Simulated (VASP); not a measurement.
# HgPt (P4/mmm) in VASP: further runs

The runs below take HgPt through single point, with r2SCAN.

Program: VASP 6.6.1. These are calculated values, not measurements. Logs are shortened: lines on timing, memory, paths and dates and some standing lists are left out, and cuts for length are marked.

**1. The cell of the first run**

The structure is tetragonal, space group P4/mmm (No. 123). Conventional cell: a = 2.971 Å, b = 2.971 Å, c = 3.710 Å, α = 90.00°, β = 90.00°, γ = 90.00°. Within 3.8 Å of Hg (site symmetry 4/mmm) lie 8 Pt at 2.80 Å and 6 Hg at 2.97 to 3.71 Å. Pt (site symmetry 4/mmm) has 8 Hg at 2.80 Å and 6 Pt at 2.97 to 3.71 Å within 3.8 Å.

**2. Single point, r2SCAN (strain +0.000 along x and y, -0.030 along z)**

POSCAR reads:

```
HgPt
1.0
    2.9710000000      0.0000000000      0.0000000000
    0.0000000000      2.9710000000      0.0000000000
    0.0000000000      0.0000000000      3.7102500000
Hg Pt
1 1
Direct
    0.0000000000      0.0000000000      0.0000000000
    0.5000000000      0.5000000000      0.5000000000
```

INCAR.step1 reads:

```
ALGO = Normal
EDIFF = 1E-4
ENCUT = 520
GGA = PE
ISMEAR = 0
LASPH = True
LCHARG = False
LREAL = False
LWAVE = True
NBANDS = 18
NELM = 100
PREC = Accurate
SIGMA = 0.15
```

INCAR.step2 reads:

```
ALGO = Normal
EDIFF = 1E-7
ENCUT = 520
ISIF = 2
ISMEAR = 0
ISTART = 1
LASPH = True
LCHARG = False
LMIXTAU = True
LREAL = False
LWAVE = False
METAGGA = R2SCAN
NBANDS = 18
NELM = 100
PREC = Accurate
SIGMA = 0.15
```

KPOINTS reads:

```
k-points
0
Gamma
  16 16 12
```

Potentials or basis: VASP PAW PBE potentials, release 64 (Hg, Pt).

Launch:

```console
cat potpaw_PBE.64/Hg/POTCAR potpaw_PBE.64/Pt/POTCAR > POTCAR
cp INCAR.step1 INCAR
mpirun -np 1 vasp_std > vasp.out
cp INCAR.step2 INCAR
mpirun -np 1 vasp_std > vasp.out
```

OUTCAR:

```text
EDIFF = 1E-7
   ENCUT = 520
   ISIF = 2
   ISMEAR = 0
   ISTART = 1
   LASPH = True
   LREAL = False
   METAGGA = R2SCAN
   NELM = 100
   PREC = Accurate

 ion  position               nearest neighbor table
   1  0.000  0.000  0.000-   2 2.80   2 2.80   2 2.80   2 2.80   2 2.80   2 2.80   2 2.80   2 2.80

   2  0.500  0.500  0.500-   1 2.80   1 2.80   1 2.80   1 2.80   1 2.80   1 2.80   1 2.80   1 2.80

  LATTYP: Found a simple tetragonal cell.
 ALAT       =     2.9710000000
 C/A-ratio  =     1.2488219455

  Lattice vectors:

 A1 = (   2.9710000000,   0.0000000000,   0.0000000000)
 A2 = (   0.0000000000,   2.9710000000,   0.0000000000)
 A3 = (   0.0000000000,   0.0000000000,   3.7102500000)

Analysis of symmetry for initial positions (statically):
=====================================================================
 Subroutine PRICEL returns:
 Original cell was already a primitive cell.

 Routine SETGRP: Setting up the symmetry group for a
 simple tetragonal supercell.

 Subroutine GETGRP returns: Found 16 space group operations
 (whereof 16 operations were pure point group operations)
 out of a pool of 16 trial point group operations.

The static configuration has the point symmetry D_4h.

Analysis of symmetry for dynamics (positions and initial velocities):
=====================================================================
 Subroutine PRICEL returns:
 Original cell was already a primitive cell.

 Routine SETGRP: Setting up the symmetry group for a
 simple tetragonal supercell.

 Subroutine GETGRP returns: Found 16 space group operations
 (whereof 16 operations were pure point group operations)
 out of a pool of 16 trial point group operations.

The dynamic configuration has the point symmetry D_4h.

 Subroutine INISYM returns: Found 16 space group operations
 (whereof 16 operations are pure point group operations),
 and found     1 'primitive' translations

----------------------------------------------------------------------------------------

                                     Primitive cell

  volume of cell :      32.7498

  direct lattice vectors                    reciprocal lattice vectors
[... 79 lines left out ...]
   ISTART =      1    job   : 0-new  1-cont  2-samecut
   ICHARG =      0    charge: 1-file 2-atom 10-const
   ISPIN  =      1    spin polarized calculation?
   LNONCOLLINEAR =      F non collinear calculations
   LSORBIT =      F    spin-orbit coupling
   LASPH  =      T    aspherical Exc in radial PAW
   ENCUT  =  520.0 eV  38.22 Ry    6.18 a.u.   5.52  5.52  6.90*2*pi/ulx,y,z
   NELM   =    100;   NELMIN=  2; NELMDL=  0     # of ELM steps
   EDIFF  = 0.1E-06   stopping-criterion for ELM
   LREAL  =      F    real-space projection
   EDIFFG = 0.1E-05   stopping-criterion for IOM
   NSW    =      0    number of steps for IOM
   IBRION =     -1    ionic relax: 0-MD 1-quasi-New 2-CG
   NFREE  =      0    steps in history (QN), initial steepest desc. (CG)
   ISIF   =      2    stress and relaxation
   ISYM   =      2    0-nonsym 1-usesym 2-fastsym
   POTIM  = 0.5000    time-step for ionic-motion
   TEBEG  =    0.0;   TEEND  =   0.0 temperature during run
   PSTRESS=    0.0 pullay stress
   NELECT =      22.0000    total number of electrons
   NUPDOWN=      -1.0000    fix difference up-down
   EMIN   =  10.00;   EMAX   =-10.00  energy-range for DOS
   EFERMI =   0.00;   METHOD = LEGACY
   ISMEAR =     0;   SIGMA  =   0.15  broadening in eV -4-tet -1-fermi 0-gaus
   EFERMI_NEDOS =   21; number of points for ismear=-14 and -15
   IALGO  =     38    algorithm
   IMIX   =      4    mixing-type and parameters
     AMIX     =   0.40;   BMIX     =  1.00
     AMIX_MAG =   1.60;   BMIX_MAG =  1.00
  volume/ion in A,a.u.               =      16.37       110.50
  Fermi-wavevector in a.u.,A,eV,Ry     =   1.433770  2.709433 27.969458  2.055697
  Thomas-Fermi vector in A             =   2.553252
   LORBIT       =      0    0 simple, 1 ext, 2 COOP (PROOUT), +10 PAW based schemes
   METAGGA = R2SCAN    functional components
   LHFCALC =     F    Hartree Fock is set to
   AEXX    =    0.0000 exact exchange contribution
   IVDW    =     0    specifies the selected vdW correction
   LEPSILON=     F    determine dielectric tensor
   LRPA    =     F    only Hartree local field effects (RPA)
 non-spin polarized calculation
 Gauss-broadening in eV      SIGMA  =   0.15
  energy-cutoff  :      520.00
  volume of cell :       32.75
 maximum number of plane-waves:       910
 NGX is ok and might be reduce to    24
   NGX = 11   NGY = 11   NGZ = 13

 number of electron      22.0000000 magnetization

 Free energy of the ion-electron system (eV)
  ---------------------------------------------------
  ext. energy  EPLUGINS =         0.00000000
  ---------------------------------------------------
  free energy    TOTEN  =      -100.67620300 eV

  energy without entropy =     -100.67056977  energy(sigma->0) =     -100.67338639

 E-fermi :   7.9015     XC(G=0): -13.9737

 val. band max:        7.9004181867   @ k =   0.3750   0.3125   0.3333
 cond. band min:       7.9037575350   @ k =   0.5000   0.0000   0.3333
 fundamental gap:      0.0033393483
 Fermi energy:         7.9015063225

 k-point     1 :       0.0000    0.0000    0.0000
  band No.  band energies     occupation
      1      -3.4841      2.00000
      2      -1.6371      2.00000
      3      -1.4441      2.00000
      4       0.1485      2.00000
      5       0.1485      2.00000
      6       0.7936      2.00000
[... 481 lines left out ...]
      5       0.2060      2.00000
      6       2.0734      2.00000
[... 10 lines left out ...]
     17      21.0379      0.00000
     18      22.4400      0.00000

 [... further k-points ...]

------------------------ aborting loop because EDIFF is reached ----------------------------------------

  FORCE on cell =-STRESS in cart. coord.  units (eV):
  Direction    XX          YY          ZZ          XY          YZ          ZX
  --------------------------------------------------------------------------------------
  -------------------------------------------------------------------------------------
  Total        3.1915440      3.1915440      3.8603408      0.0000000     -0.0000000      0.0000000
  in kB      156.1359621    156.1359621    188.8546808      0.0000000     -0.0000000      0.0000000
  external PRESSURE =     167.0422017 kB  Pullay stress =       0.0000000 kB

 VOLUME and BASIS-vectors are now :
 -----------------------------------------------------------------------------
  energy-cutoff  :      520.00
  volume of cell :       32.75
      direct lattice vectors                 reciprocal lattice vectors
     2.971000000  0.000000000  0.000000000     0.336587008  0.000000000  0.000000000
     0.000000000  2.971000000  0.000000000     0.000000000  0.336587008  0.000000000
     0.000000000  0.000000000  3.710250000     0.000000000  0.000000000  0.269523617

 POSITION                                       TOTAL-FORCE (eV/Angst)
 -----------------------------------------------------------------------------------
      0.00000      0.00000      0.00000         0.000000      0.000000      0.000000
      1.48550      1.48550      1.85512         0.000000      0.000000      0.000000
 -----------------------------------------------------------------------------------
    total drift:                                0.000000      0.000000     -0.000000

  FREE ENERGIE OF THE ION-ELECTRON SYSTEM (eV)
  ---------------------------------------------------
  free  energy   TOTEN  =      -100.6762030008 eV

  energy  without entropy=     -100.6705697695  energy(sigma->0) =     -100.67338639
```

OSZICAR.step1:

```text
N       E                     dE             d eps       ncg     rms          rms(c)
DAV:   1     0.149326884599E+03    0.14933E+03   -0.11963E+04 11756   0.122E+03
DAV:   2    -0.306954040006E+01   -0.15240E+03   -0.14469E+03 11864   0.298E+02
DAV:   3    -0.622573473436E+01   -0.31562E+01   -0.31423E+01 13162   0.469E+01
DAV:   4    -0.623763489463E+01   -0.11900E-01   -0.11899E-01 12380   0.267E+00
DAV:   5    -0.623774415960E+01   -0.10926E-03   -0.10926E-03 12578   0.286E-01    0.151E+01
DAV:   6    -0.597956024627E+01    0.25818E+00   -0.37609E-01 13090   0.995E+00    0.103E+01
DAV:   7    -0.593877909398E+01    0.40781E-01   -0.19812E-01 12050   0.390E+00    0.201E+00
DAV:   8    -0.593282413943E+01    0.59550E-02   -0.26741E-02 11984   0.137E+00    0.602E-01
DAV:   9    -0.593238732873E+01    0.43681E-03   -0.24276E-03 12246   0.750E-01    0.136E-01
DAV:  10    -0.593239568343E+01   -0.83547E-05   -0.95513E-05  7614   0.793E-02
   1 F= -.59323957E+01 E0= -.59295662E+01  d E =-.565891E-02
```

Run time: 2.7 min. Hardware: 1 thread of Intel Xeon 6975P-C (Granite Rapids), shared host; peak memory 0.3 GiB.

What came out:

```yaml
Free_energy: -100.6762 eV
Pressure: 16.7 GPa
Band_gap_on_the_k_mesh: zero (bands 11 and 12 overlap by 4.26 eV)
```

Caveat: the cell differs from its parent crystal (strain +0.000 along x and y, -0.030 along z); the cell stands under pressure; the PAW data sets were made with another functional, which shifts forces and pressure a little; spin-orbit coupling is left out, which moves the levels of the heavy elements.

**3. Single point, r2SCAN (strain -0.015 along x and y, +0.000 along z)**

POSCAR reads:

```
HgPt
1.0
    2.9264350000      0.0000000000      0.0000000000
    0.0000000000      2.9264350000      0.0000000000
    0.0000000000      0.0000000000      3.8250000000
Hg Pt
1 1
Direct
    0.0000000000      0.0000000000      0.0000000000
    0.5000000000      0.5000000000      0.5000000000
```

INCAR.step1 reads:

```
SYSTEM = HgPt
  ALGO = Normal
  EDIFF = 1E-4
  ENCUT = 520
  GGA = PE
  ISMEAR = 0
  LASPH = .TRUE.
  LCHARG = .FALSE.
  LREAL = .FALSE.
  LWAVE = .TRUE.
  NBANDS = 18
  NELM = 60
  PREC = Accurate
  SIGMA = 0.15
```

INCAR.step2 reads:

```
SYSTEM = HgPt
  ALGO = Normal
  EDIFF = 1E-6
  ENCUT = 520
  ISIF = 2
  ISMEAR = 0
  ISTART = 1
  LASPH = .TRUE.
  LCHARG = .FALSE.
  LMIXTAU = .TRUE.
  LREAL = .FALSE.
  LWAVE = .FALSE.
  METAGGA = R2SCAN
  NBANDS = 18
  NELM = 60
  PREC = Accurate
  SIGMA = 0.15
```

KPOINTS reads:

```
k-points
0
G
  16 16 12
  0 0 0
```

Potentials or basis: VASP PAW PBE potentials, release 64 (Hg, Pt).

Launch:

```console
cat potpaw_PBE.64/Hg/POTCAR potpaw_PBE.64/Pt/POTCAR > POTCAR
cp INCAR.step1 INCAR
mpirun -np 1 vasp_std > vasp.out
cp INCAR.step2 INCAR
mpirun -np 1 vasp_std > vasp.out
```

Run time: 2.3 min. Hardware: 1 thread of Intel Xeon 6975P-C (Granite Rapids), shared host; peak memory 0.31 GiB.

It converged, with:

```
Free energy            : -100.6882 eV
Pressure               : 16.5 GPa
Band gap on the k mesh : zero (bands 11 and 12 overlap by 4.32 eV)
```

Stress tensor (GPa, compression positive):
```
16.41  0.00  0.00
 0.00 16.41  0.00
 0.00  0.00 16.72
```

Levels at points of the mesh, in eV from the Fermi level:
| k point | band 8 | band 9 | band 10 | band 11 | band 12 | band 13 | band 14 | band 15 |
| --- | --- | --- | --- | --- | --- | --- | --- | --- |
| (0.00, 0.00, 0.00) | -3.39 | -1.32 | -1.32 | -1.04 | 1.44 | 7.15 | 9.14 | 9.14 |
| (0.50, 0.00, 0.00) | -4.28 | -3.66 | -2.68 | -1.91 | 0.96 | 9.24 | 10.49 | 10.71 |
| (0.50, 0.50, 0.00) | -1.74 | -1.64 | -0.12 | -0.12 | 0.03 | 4.54 | 5.95 | 9.91 |
| (0.00, 0.00, 0.50) | -4.89 | -2.75 | -2.45 | -2.45 | -1.22 | 14.65 | 14.65 | 15.24 |
| (0.50, 0.00, 0.50) | -1.99 | -1.79 | -1.32 | -1.29 | -1.22 | 2.92 | 3.49 | 14.30 |
| (0.50, 0.50, 0.50) | -4.89 | -1.96 | 0.04 | 2.05 | 5.77 | 6.32 | 6.32 | 6.49 |

Caveat: the cell differs from its parent crystal (strain -0.015 along x and y, +0.000 along z); the cell stands under pressure; the PAW data sets were made with another functional, which shifts forces and pressure a little; spin-orbit coupling is left out, which moves the levels of the heavy elements.

The gap in the log of VASP goes by the Fermi energy; the results here count the filled bands.